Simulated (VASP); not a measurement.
# Quasiparticle energies of Al2O3 in VASP, part 2 of 6

How does the gap of Al2O3 change from the starting functional to GW? The cell has space group R-3, a computed entry that need not be the common form of this compound. The start is a computed cell from the Materials Project.

VASP 6.6.1, plane waves and PAW; the level of theory is named at each step.

So far. Step 2 (Relaxation): At LDA, with these data sets, the largest force is down to 0.0096 eV/Å.

## (3) Ground state

This step: LDA; plane waves and PAW (Al_GW, O_GW) (VASP 6.6.1).

The orbitals come from a self-consistent LDA run with a tight EDIFF and a narrow smearing. KPOINTS_OPT adds the bands along a path, which shows whether the mesh holds the band edges.

The input, INCAR:

```
SYSTEM = Al2O3
PREC = Accurate
ENCUT = 440
EDIFF = 1E-08
NELM = 100
ISMEAR = 0
SIGMA = 0.01
LREAL = .FALSE.
ALGO = Normal
GGA = CA
NBANDS = 34
LORBIT = 11
LWAVE = .TRUE.
LCHARG = .FALSE.
KPAR = 4
```

The input, POSCAR:

```
Al2O3
1.0
    2.3988000139      1.3849478338      4.4627087000
   -2.3988000139      1.3849478338      4.4627087000
    0.0000000000     -2.7698956675      4.4627087000
Al O
4 6
Direct
    0.0000000000      0.0000000000      0.0000000000
    0.5000000000      0.5000000000      0.5000000000
    0.6934120127      0.6934120127      0.6934120127
    0.3065879873      0.3065879873      0.3065879873
    0.3952446328      0.1088867722      0.7198465751
    0.8911132278      0.2801534249      0.6047553672
    0.2801534249      0.6047553672      0.8911132278
    0.7198465751      0.3952446328      0.1088867722
    0.1088867722      0.7198465751      0.3952446328
    0.6047553672      0.8911132278      0.2801534249
```

The input, KPOINTS:

```
Automatic mesh
0
Gamma
4 4 4
0 0 0
```

The input, KPOINTS_OPT:

```
Line mode
8
Line-mode
Reciprocal
  0.00000000   0.00000000   0.00000000 GAMMA
  0.50000000   0.00000000   0.00000000 L

  0.50000000   0.00000000   0.00000000 L
  0.50000000   0.23087309  -0.23087309 B1

  0.76912691   0.50000000   0.23087309 B
  0.50000000   0.50000000   0.50000000 Z

  0.50000000   0.50000000   0.50000000 Z
  0.00000000   0.00000000   0.00000000 GAMMA

  0.00000000   0.00000000   0.00000000 GAMMA
  0.36543655   0.00000000  -0.36543655 X

  0.63456345   0.36543655   0.00000000 Q
  0.50000000   0.50000000   0.00000000 F

  0.50000000   0.50000000   0.00000000 F
  0.63456345   0.63456345   0.23087309 P1

  0.63456345   0.63456345   0.23087309 P1
  0.50000000   0.50000000   0.50000000 Z

  0.50000000   0.00000000   0.00000000 L
  0.76912691   0.36543655   0.36543655 P
```

The projector-augmented-wave data sets are Al_GW and O_GW (LDA family, release 64).

Command:

```bash
mpirun -np 4 vasp_std
```

Log:

```text
[banner, memory and clock lines left out]
running    4 mpi-ranks, on    1 nodes
 distrk:  each k-point on    1 cores,    4 groups
 distr:  one band on    1 cores,    1 groups

 POSCAR found type information on POSCAR AlO
 POSCAR found :  2 types and      10 ions
 LDA part: xc-table for (Slater(with rela. corr.)+CA(PZ))
 , standard interpolation
 POSCAR, INCAR and KPOINTS ok, starting setup
 FFT: planning ... GRIDC
 FFT: planning ... GRID_SOFT
 FFT: planning ... GRID
 WAVECAR not read
 entering main loop
       N       E                     dE             d eps       ncg     rms          rms(c)
DAV:   1     0.332888744588E+03    0.33289E+03   -0.23272E+04  1016   0.123E+03
DAV:   2    -0.664848749627E+02   -0.39937E+03   -0.37136E+03  1220   0.505E+02
DAV:   3    -0.903117722897E+02   -0.23827E+02   -0.23606E+02  1248   0.103E+02
DAV:   4    -0.909581297959E+02   -0.64636E+00   -0.64409E+00  1248   0.186E+01
DAV:   5    -0.909842244609E+02   -0.26095E-01   -0.26079E-01  1312   0.352E+00    0.166E+01
DAV:   6    -0.827631932725E+02    0.82210E+01   -0.29520E+01  1568   0.459E+01    0.495E+00
DAV:   7    -0.825633316891E+02    0.19986E+00   -0.70613E-01  1328   0.521E+00    0.315E+00
DAV:   8    -0.824500720035E+02    0.11326E+00   -0.20500E-01  1272   0.539E+00    0.444E-01
DAV:   9    -0.824476441180E+02    0.24279E-02   -0.45251E-02  1552   0.187E+00    0.224E-01
DAV:  10    -0.824468303938E+02    0.81372E-03   -0.32591E-03  1544   0.556E-01    0.441E-02
DAV:  11    -0.824468577220E+02   -0.27328E-04   -0.29115E-04  1552   0.143E-01    0.331E-02
DAV:  12    -0.824468458697E+02    0.11852E-04   -0.11871E-04  1568   0.104E-01    0.106E-02
DAV:  13    -0.824468441447E+02    0.17250E-05   -0.86240E-06  1568   0.284E-02    0.117E-03
DAV:  14    -0.824468441622E+02   -0.17480E-07   -0.21840E-07  1400   0.370E-03    0.878E-04
DAV:  15    -0.824468441520E+02    0.10207E-07   -0.19977E-08   896   0.171E-03    0.290E-04
DAV:  16    -0.824468441520E+02   -0.64574E-10   -0.22660E-08  1000   0.738E-04
   1 F= -.82446844E+02 E0= -.82446844E+02  d E =-.507020E-46
 Start KPOINTS_OPT (optional k-point list driver)
k-point batch [1-14\72]
       N       E                     dE             ncg
DAV:   1     0.427136053608E+04   -0.73886E+04      968
DAV:   2    -0.950519297655E+03   -0.52219E+04     1308
DAV:   3    -0.127331734293E+04   -0.32280E+03     1256
DAV:   4    -0.128302064830E+04   -0.97033E+01     1256
DAV:   5    -0.128345627360E+04   -0.43563E+00     1344
DAV:   6    -0.128346743605E+04   -0.11162E-01     1296
DAV:   7    -0.128346805646E+04   -0.62040E-03     1384
DAV:   8    -0.128346808835E+04   -0.31896E-04     1384
DAV:   9    -0.128346808928E+04   -0.93032E-06     1136
DAV:  10    -0.128346808929E+04   -0.55677E-08      904
[...]
k-point batch [71-72\72]
       N       E                     dE             ncg
DAV:   1     0.137819412447E+05   -0.19606E+04      136
DAV:   2     0.130457082426E+05   -0.73623E+03      192
DAV:   3     0.129984641679E+05   -0.47244E+02      176
DAV:   4     0.129969979813E+05   -0.14662E+01      176
DAV:   5     0.129969227987E+05   -0.75183E-01      184
DAV:   6     0.129969193107E+05   -0.34880E-02      192
DAV:   7     0.129969192056E+05   -0.10505E-03      208
DAV:   8     0.129969192053E+05   -0.36154E-06      192
DAV:   9     0.129969192053E+05   -0.64083E-08      160
 writing wavefunctions
```

Run time: 22 s. Hardware: 4 MPI ranks of Intel Xeon 6975P-C (Granite Rapids), shared host; peak memory 0.81 GiB; 86 s of CPU time.

From OUTCAR (step 3):

```text
The static configuration has the point symmetry S_6 .

 Found     14 irreducible k-points:

   k-points           NKPTS =     14   k-points in BZ     NKDIM =     14   number of bands    NBANDS=     34

   dimension x,y,z NGX =    36 NGY =   36 NGZ =   36
   dimension x,y,z NGXF=    72 NGYF=   72 NGZF=   72

   ENCUT  =  440.0 eV  32.34 Ry    5.69 a.u.   8.98  8.98  8.98*2*pi/ulx,y,z

   NELECT =      48.0000    total number of electrons

 E-fermi :   4.4077

 k-point     1 :       0.0000    0.0000    0.0000
  band No.  band energies     occupation
    ...
     20       3.5408      2.00000
     21       3.5408      2.00000
     22       4.2548      2.00000
     23       4.2964      2.00000
     24       4.2964      2.00000
     25      10.2936      0.00000
     26      13.1200      0.00000
     27      14.9343      0.00000
     28      15.7846      0.00000
     29      15.8274      0.00000
    ...

 k-point     2 :       0.2500    0.0000    0.0000
  band No.  band energies     occupation
    ...
     20       3.3109      2.00000
     21       3.4223      2.00000
     22       3.8274      2.00000
     23       4.2001      2.00000
     24       4.2516      2.00000
     25      11.4786      0.00000
     26      13.8342      0.00000
     27      14.1255      0.00000
     28      14.8831      0.00000
     29      15.3069      0.00000
    ...

  Total       -4.3898821     -4.3898821     -4.3022692     -0.0000000     -0.0000000      0.0000000
  in kB      -79.0653492    -79.0653492    -77.4873683     -0.0000001     -0.0000000      0.0000000
  external PRESSURE =     -78.5393556 kB  Pullay stress =       0.0000000 kB

  energy-cutoff  :      440.00
  volume of cell :       88.96
      direct lattice vectors                 reciprocal lattice vectors
     2.398800014  1.384947834  4.462708700     0.208437551  0.120341476  0.074693052
    -2.398800014  1.384947834  4.462708700    -0.208437551  0.120341476  0.074693052
     0.000000000 -2.769895668  4.462708700     0.000000000 -0.240682952  0.074693052

 POSITION                                       TOTAL-FORCE (eV/Angst)
 -----------------------------------------------------------------------------------
      0.00000      0.00000      0.00000         0.000000      0.000000      0.000000
      0.00000      0.00000      6.69406         0.000000      0.000000      0.000000
      0.00000      0.00000      9.28349         0.000000     -0.000000     -0.009070
      0.00000      0.00000      4.10464         0.000000      0.000000      0.009070
      0.68692     -1.29570      5.46226         0.015145      0.012617     -0.028993
      1.46557     -0.05297      7.92587        -0.003354      0.019424      0.028993
     -0.77866     -1.24274      7.92587         0.018499     -0.006808      0.028993
      0.77866      1.24274      5.46226        -0.018499      0.006808     -0.028993
     -1.46557      0.05297      5.46226         0.003354     -0.019424     -0.028993
     -0.68692      1.29570      7.92587        -0.015145     -0.012617      0.028993
 -----------------------------------------------------------------------------------
    total drift:                                0.000000      0.000000     -0.000000

  FREE ENERGIE OF THE ION-ELECTRON SYSTEM (eV)
  ---------------------------------------------------
  free  energy   TOTEN  =       -82.4468441520 eV

  energy  without entropy=      -82.4468441520  energy(sigma->0) =      -82.44684415

 total charge
# of ion       s       p       d       tot
------------------------------------------
    1        0.370   0.514   0.271   1.155
    2        0.358   0.491   0.258   1.107
    3        0.390   0.538   0.284   1.212
    4        0.390   0.538   0.284   1.212
    5        1.513   3.571   0.000   5.084
    6        1.513   3.571   0.000   5.084
    7        1.513   3.571   0.000   5.084
    8        1.513   3.571   0.000   5.084
    9        1.513   3.571   0.000   5.084
   10        1.513   3.571   0.000   5.084
--------------------------------------------------
tot         10.589  23.505   1.097  35.191

[... 2 parts as in an earlier step ...]

[... 7 further parts left out ...]
```

Numbers from this step:

```
free energy (TOTEN)               : -82.4468 eV
Fermi energy                      : 4.408 eV
pressure                          : -7.854 GPa
least gap on mesh and path        : 5.979 eV
least direct gap on mesh and path : 5.997 eV
```

The highest empty bands on the path are converged less tightly, to about 0.1 eV. The electronic bands at the labelled points (eV, zero at the valence-band top; v1 is the highest filled band, c1 the lowest empty one):

```tsv
point	v4	v3	v2	v1	c1	c2	c3	c4
Γ	-0.77	-0.06	-0.02	-0.02	5.98	8.81	10.62	11.47
0.43 of the way	-0.90	-0.43	-0.09	-0.04	6.90	9.39	9.94	10.73
L	-1.00	-0.90	-0.23	-0.22	8.93	9.07	9.34	9.49
0.57 of the way	-0.84	-0.73	-0.34	-0.26	8.76	9.03	9.43	9.89
B1	-0.86	-0.79	-0.52	-0.30	8.99	9.25	9.67	10.09
jump to B	-0.86	-0.79	-0.52	-0.30	8.99	9.25	9.67	10.09
0.57 of the way	-1.08	-0.91	-0.41	-0.15	8.64	8.76	10.30	10.84
Z	-0.81	-0.81	-0.07	-0.07	8.17	8.18	10.35	11.24
0.43 of the way	-0.79	-0.79	-0.01	-0.01	7.07	8.67	10.39	11.34
Γ	-0.77	-0.06	-0.02	-0.02	5.98	8.81	10.62	11.47
0.57 of the way	-0.92	-0.61	-0.14	-0.11	7.87	9.16	9.79	10.20
X	-0.86	-0.73	-0.45	-0.31	8.76	9.27	9.57	9.96
jump to Q	-0.86	-0.73	-0.45	-0.31	8.76	9.27	9.57	9.96
0.43 of the way	-0.86	-0.70	-0.53	-0.33	8.91	9.25	9.81	9.96
F	-0.88	-0.77	-0.44	-0.39	9.11	9.13	9.82	10.19
0.43 of the way	-0.89	-0.75	-0.54	-0.34	9.15	9.19	9.89	9.95
P1	-0.92	-0.75	-0.62	-0.33	9.26	9.29	9.69	10.11
0.43 of the way	-1.10	-0.91	-0.44	-0.21	8.76	8.92	10.27	10.60
Z	-0.81	-0.81	-0.07	-0.07	8.17	8.18	10.35	11.24
jump to L	-1.00	-0.90	-0.23	-0.22	8.93	9.07	9.34	9.49
0.43 of the way	-0.96	-0.73	-0.41	-0.25	8.93	9.15	9.34	9.76
P	-0.92	-0.75	-0.62	-0.33	9.26	9.29	9.69	10.11
```

Of the projections kept (Al, O), the largest for each band there; the rest of the weight can lie on other orbitals:

```tsv
point	v4	v3	v2	v1	c1	c2	c3	c4
Γ	O 0.92	O 0.96	O 0.96	O 0.96	O 0.56	Al 0.61	Al 0.74	O 0.57
L	O 0.91	O 0.93	O 0.94	O 0.95	O 0.60	O 0.66	Al 0.63	Al 0.72
B1	O 0.92	O 0.93	O 0.93	O 0.95	Al 0.57	O 0.57	Al 0.58	Al 0.61
B	O 0.92	O 0.93	O 0.93	O 0.95	Al 0.57	O 0.57	Al 0.58	Al 0.61
Z	O 0.92	O 0.92	O 0.95	O 0.95	Al 0.51	O 0.58	Al 0.80	O 0.60
Γ	O 0.92	O 0.96	O 0.96	O 0.96	O 0.56	Al 0.61	Al 0.74	O 0.57
```

The cell has a gap of 5.98 eV on mesh and path and a pressure of -7.9 GPa, which holds the misfit of the given cell and coordinates with this functional, and any error of cutoff, mesh and data sets.

## (4) Empty bands

The next step needs empty bands that the ground-state run didn't converge, so the Hamiltonian is diagonalised exactly for NBANDS bands, in a single step. LOPTICS writes the k-derivatives of the orbitals (WAVEDER), which give the long-wavelength limit of the screening.

The input, INCAR:

```
SYSTEM = Al2O3
PREC = Accurate
ENCUT = 440
ISMEAR = 0
SIGMA = 0.01
LREAL = .FALSE.
GGA = CA
NBANDS = 372
ALGO = Exact
NELM = 1
LWAVE = .TRUE.
LCHARG = .FALSE.
LOPTICS = .TRUE.
NEDOS = 1000
CSHIFT = 0.1
```

POSCAR is that of step 3.

KPOINTS is that of step 3.

Command:

```bash
mpirun -np 4 vasp_std
```

Log:

```text
[banner, memory and clock lines left out]
running    4 mpi-ranks, on    1 nodes
 distrk:  each k-point on    4 cores,    1 groups
 distr:  one band on    1 cores,    4 groups

 POSCAR found type information on POSCAR AlO
 POSCAR found :  2 types and      10 ions
 LDA part: xc-table for (Slater(with rela. corr.)+CA(PZ))
 , standard interpolation
 found WAVECAR, reading the header
  number of bands has changed, file:    34 present:   372
  trying to continue reading WAVECAR, but it might fail
 POSCAR, INCAR and KPOINTS ok, starting setup
 FFT: planning ... GRIDC
 FFT: planning ... GRID_SOFT
 FFT: planning ... GRID
 reading WAVECAR
 random initialization beyond band           34
 the WAVECAR file was read successfully
 initial charge from wavefunction
 entering main loop
       N       E                     dE             d eps       ncg     rms          rms(c)
DIA:   1    -0.824468441522E+02   -0.82447E+02    0.00000E+00     0   0.000E+00
   1 F= -.82446844E+02 E0= -.82446844E+02  d E =-.805124-109
 writing wavefunctions
 optical routines
 imaginary and real dielectric function
 recalculating local potential from charge density
 direction            1
 direction            2
 direction            3
|                                                                             |
|           W    W    AA    RRRRR   N    N  II  N    N   GGGG   !!!           |
|           W    W   A  A   R    R  NN   N  II  NN   N  G    G  !!!           |
|           W    W  A    A  R    R  N N  N  II  N N  N  G       !!!           |
|           W WW W  AAAAAA  RRRRR   N  N N  II  N  N N  G  GGG   !            |
|           WW  WW  A    A  R   R   N   NN  II  N   NN  G    G                |
|           W    W  A    A  R    R  N    N  II  N    N   GGGG   !!!           |
|                                                                             |
|     You are using a small complex shift. This can yield unreliable          |
|     results when the Kramers-Kronig relation is used for systems with       |
|     spin-orbit interactions.                                                |
|     Please increase CSHIFT in the INCAR file.                               |
|                                                                             |
```

Run time: 30 s. Hardware: 4 MPI ranks; peak memory 1.7 GiB.

OUTCAR, selected parts (step 4):

```text
The static configuration has the point symmetry S_6 .

 Found     14 irreducible k-points:

   k-points           NKPTS =     14   k-points in BZ     NKDIM =     14   number of bands    NBANDS=    372

   NELECT =      48.0000    total number of electrons

 E-fermi :   4.4644

 k-point     1 :       0.0000    0.0000    0.0000
  band No.  band energies     occupation
    ...
     20       3.5408      2.00000
     21       3.5408      2.00000
     22       4.2548      2.00000
     23       4.2964      2.00000
     24       4.2964      2.00000
     25      10.2936      0.00000
     26      13.1201      0.00000
     27      14.9343      0.00000
     28      15.7846      0.00000
     29      15.8274      0.00000
    ...

 k-point     2 :       0.2500    0.0000    0.0000
  band No.  band energies     occupation
    ...
     20       3.3109      2.00000
     21       3.4223      2.00000
     22       3.8275      2.00000
     23       4.2001      2.00000
     24       4.2516      2.00000
     25      11.4786      0.00000
     26      13.8342      0.00000
     27      14.1255      0.00000
     28      14.8831      0.00000
     29      15.3069      0.00000
    ...

  Total       -4.3910293     -4.3910293     -4.3032931      0.0000000     -0.0000000     -0.0000000
  in kB      -79.0860112    -79.0860112    -77.5058097      0.0000000     -0.0000000     -0.0000000
  external PRESSURE =     -78.5592774 kB  Pullay stress =       0.0000000 kB

 POSITION                                       TOTAL-FORCE (eV/Angst)
 -----------------------------------------------------------------------------------
      0.00000      0.00000      0.00000         0.000000      0.000000     -0.000000
      0.00000      0.00000      6.69406         0.000000      0.000000     -0.000000
      0.00000      0.00000      9.28349         0.000000     -0.000000     -0.009076
      0.00000      0.00000      4.10464         0.000000      0.000000      0.009076
      0.68692     -1.29570      5.46226         0.015143      0.012609     -0.028999
      1.46557     -0.05297      7.92587        -0.003348      0.019419      0.028999
     -0.77866     -1.24274      7.92587         0.018491     -0.006810      0.028999
      0.77866      1.24274      5.46226        -0.018491      0.006810     -0.028999
     -1.46557      0.05297      5.46226         0.003348     -0.019419     -0.028999
     -0.68692      1.29570      7.92587        -0.015143     -0.012609      0.028999
 -----------------------------------------------------------------------------------
    total drift:                                0.000000      0.000000     -0.000000

  FREE ENERGIE OF THE ION-ELECTRON SYSTEM (eV)
  ---------------------------------------------------
  free  energy   TOTEN  =       -82.4468441522 eV

  energy  without entropy=      -82.4468441522  energy(sigma->0) =      -82.44684415

 plasma frequency squared (from intraband transitions) (eV^2)
  --------------------------------------------------------------------------------------
       0.000      -0.000      -0.000
      -0.000       0.000       0.000
       0.000       0.000       0.000

[... 8 parts as in an earlier step ...]

[... 4 further parts left out ...]
```

The gap is read on the k-mesh alone, so it is an upper bound where the band edges lie off the mesh.

A gap read on the k-mesh alone can miss the band edges.

This step gave:

```
gap on the k-mesh              : 5.985 eV
least direct gap on the k-mesh : 5.997 eV
```

WAVECAR now holds 372 bands for 48 electrons. Its independent-particle dielectric tensor has xx, yy, zz = 3.3, 3.3, 3.2 on this mesh, which isn't tested for convergence in mesh or bands and lacks local fields.

(Part 2 of 6 ends here.)

[Lines on the potential files, build, host, timing and source positions are cut from VASP's logs without a mark.]

[Logs are printed without paths, hosts, clocks, repeated set-up lines and the standing remarks that a program may print on its own settings, such as how far it seeks lower states.]

[Hosts, paths, dates, database ids (printed as entryN), source tags and the programs' standing remarks are cut or masked in the printed files.]

[Pressures printed for these runs are not shown converged in the cutoff: they can be off by several GPa and have the wrong sign.]

[In band tables of VASP the shares of atoms and orbitals are scaled to a sum of 1 inside the atoms' spheres.]
